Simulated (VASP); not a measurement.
Set up this calculation in VASP 6.6.1, as the native input.

```yaml
Task: relaxation of cell and atoms
Functional: PBE
Potentials_or_basis: VASP PAW PBE potentials, release 64 (Si)
Cutoff: 500 eV
k_mesh: 8 × 8 × 4
Occupations: fermi-dirac, width 0.05 eV
Spin: no spin polarisation
Dipole_correction: no
Further_INCAR_settings: ALGO = Normal; EDIFF = 1e-07; IBRION = 2; EDIFFG = -0.01; NSW = 60; ISIF = 3
```

The structure of Si lies in POSCAR:

```
Si
1.0
    3.8313174605      0.0000000000      0.0000000000
   -1.9156587303      3.3180182508      0.0000000000
    0.0000000000      0.0000000000      6.3326220002
Si
4
Direct
    0.6666666667      0.3333333333      0.9369905000
    0.3333333333      0.6666666667      0.4369905000
    0.6666666667      0.3333333333      0.5630095000
    0.3333333333      0.6666666667      0.0630095000
```

One way to write it, as run:

INCAR

```
SYSTEM = Si
PREC = Accurate
ENCUT = 500
EDIFF = 1E-7
ISMEAR = -1
SIGMA = 0.05
LREAL = .False.
LASPH = .True.
NELM = 120
ALGO = Normal
ISIF = 3
LWAVE = .False.
LCHARG = .False.
GGA = PE
IBRION = 2
NSW = 60
EDIFFG = -0.01
GGA_COMPAT = .False.
NELMIN = 4
```

KPOINTS

```
regular mesh
0
Gamma
  8 8 4
  0 0 0
```

Potentials or basis: VASP PAW PBE potentials, release 64 (Si).

Command:

```sh
$ cat potpaw_PBE.64/Si/POTCAR > POTCAR
$ mpirun -np 1 vasp_std > vasp.out
```

Results of the run:

```
Relaxed volume                         : 20.42 Å³/atom
Relaxed cell                           : a = 3.850 Å, b = 3.850 Å, c = 6.363 Å, α = 90.00°, β = 90.00°, γ = 120.00°
Space group after relaxing (to 0.05 Å) : P6_3/mmc (No. 194)
Energy gained by relaxing              : 1.2 meV/atom
Ionic steps                            : 3
Pressure after relaxing                : 0.0 GPa
Largest force after relaxing           : 0.009 eV/Å
Band gap on the k mesh                 : 0.45 eV, indirect (least direct gap 0.99 eV)
```

Run time: 49 s on 1 thread of Intel Xeon 6975P-C (shared host), peak memory 0.18 GiB.
